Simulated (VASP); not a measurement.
# MgNi₃B: relaxation of the cell

MgNi₃B, Pm-3m (no. 221), 5 atoms in the cell. PBEsol; PAW potentials Ni, Mg, B (PBE set).

## Input

INCAR.step1:
```
PREC = Accurate
ENCUT = 580
EDIFF = 1E-8
ISMEAR = 1
SIGMA = 0.2
LREAL = False
LASPH = True
ALGO = Normal
NELM = 120
LWAVE = False
LCHARG = False
GGA = PS
ISPIN = 2
MAGMOM = 1 1 1 0 0
LORBIT = 11
LMAXMIX = 4
IBRION = 2
ISIF = 3
NSW = 60
EDIFFG = -0.005
KPAR = 4
```

INCAR.step2, as INCAR.step1 but for:
```
- IBRION = 2
- EDIFFG = -0.005
+ IBRION = 1
+ EDIFFG = -0.001
```

KPOINTS:
```
k-points
0
Gamma
  12 12 12
```

POSCAR.step1:
```
MgNi3B
1.0
    3.8623880000      0.0000000000      0.0000000000
    0.0000000000      3.8623880000      0.0000000000
    0.0000000000      0.0000000000      3.8623880000
Ni Mg B
3 1 1
Direct
    0.0000000000      0.0000000000      0.5000000000
    0.0000000000      0.5000000000      0.0000000000
    0.5000000000      0.0000000000      0.0000000000
    0.5000000000      0.5000000000      0.5000000000
    0.0000000000      0.0000000000      0.0000000000
```

Commands (each step's output is kept before the next begins):
```
cat potpaw_PBE.64/Ni/POTCAR potpaw_PBE.64/Mg/POTCAR potpaw_PBE.64/B/POTCAR > POTCAR
cp INCAR.step1 INCAR
cp POSCAR.step1 POSCAR
mpirun -np 4 vasp_std > vasp.out
cp CONTCAR POSCAR
cp INCAR.step2 INCAR
mpirun -np 4 vasp_std > vasp.out
```

## Result

- Volume (A^3): 55.766
- Pressure left (GPa): 0.00
- Ionic steps: 4
- SCF steps in all: 60

Ionic steps (each pass sets up its plane waves anew for its first cell):

| Pass | Step | Energy (eV) | Volume (A^3/atom) | Pressure (GPa) | SCF steps |
|---|---|---|---|---|---|
| 1 | 1 | -28.49916 | 11.5239 | -5.04 | 18 |
| 1 | 2 | -28.51728 | 10.9300 | 3.49 | 13 |
| 1 | 3 | -28.52919 | 11.1532 | -0.00 | 11 |
| 2 | 4 | -28.52827 | 11.1532 | 0.00 | 18 |

The volume after each pass is 11.1532, 11.1532 A^3/atom.

Limits: The moments start parallel; another order may lie lower.

VASP 6.6.1 took 213 s on 4 cores (Intel Xeon Platinum 8259CL @ 2.50GHz (Skylake/Cascade Lake)), a shared host.
